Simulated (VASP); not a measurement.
GdMg, 2 atoms in the cell. Symmetry: Pm-3m, No. 221, cubic system. The conventional cell has a = 3.831 Å, b = 3.831 Å, c = 3.831 Å, α = 90.00°, β = 90.00°, γ = 90.00°. Around Gd (site symmetry m-3m) lie 8 Mg at 3.32 Å. Around Mg (site symmetry m-3m) lie 8 Gd at 3.32 Å. The cell comes from a database or a generator and needn't be the stable form of this composition.

* Program: VASP 6.6.1
* Task: single point
* Functional: PBE
* Potentials or basis: VASP PAW PBE potentials, release 64 (Gd, Mg)
* Cutoff: 520 eV
* k mesh: 4 × 4 × 4
* Occupations: gaussian, width 0.1 eV
* Spin: collinear spin, typed start
* Starting moments: [7.0, 0.0] μB
* Dipole correction: no
* Further INCAR settings: ALGO = Normal; EDIFF = 1e-06; NBANDS = 21

Potentials or basis: VASP PAW PBE potentials, release 64 (Gd, Mg).

Run with:

```sh
$ cat potpaw_PBE.64/Gd/POTCAR potpaw_PBE.64/Mg/POTCAR > POTCAR
$ mpirun -np 1 vasp_std > vasp.out
```

Hardware: 1 thread of Intel(R) Xeon(R) Platinum 8488C (Sapphire Rapids), on a shared host.

Task: How long does it take, and how much memory?

Result: It took 29 s on 1 thread of Intel(R) Xeon(R) Platinum 8488C (Sapphire Rapids), with other jobs on the host, peak memory 0.18 GiB. Counts: scf iterations 22, k points 10.
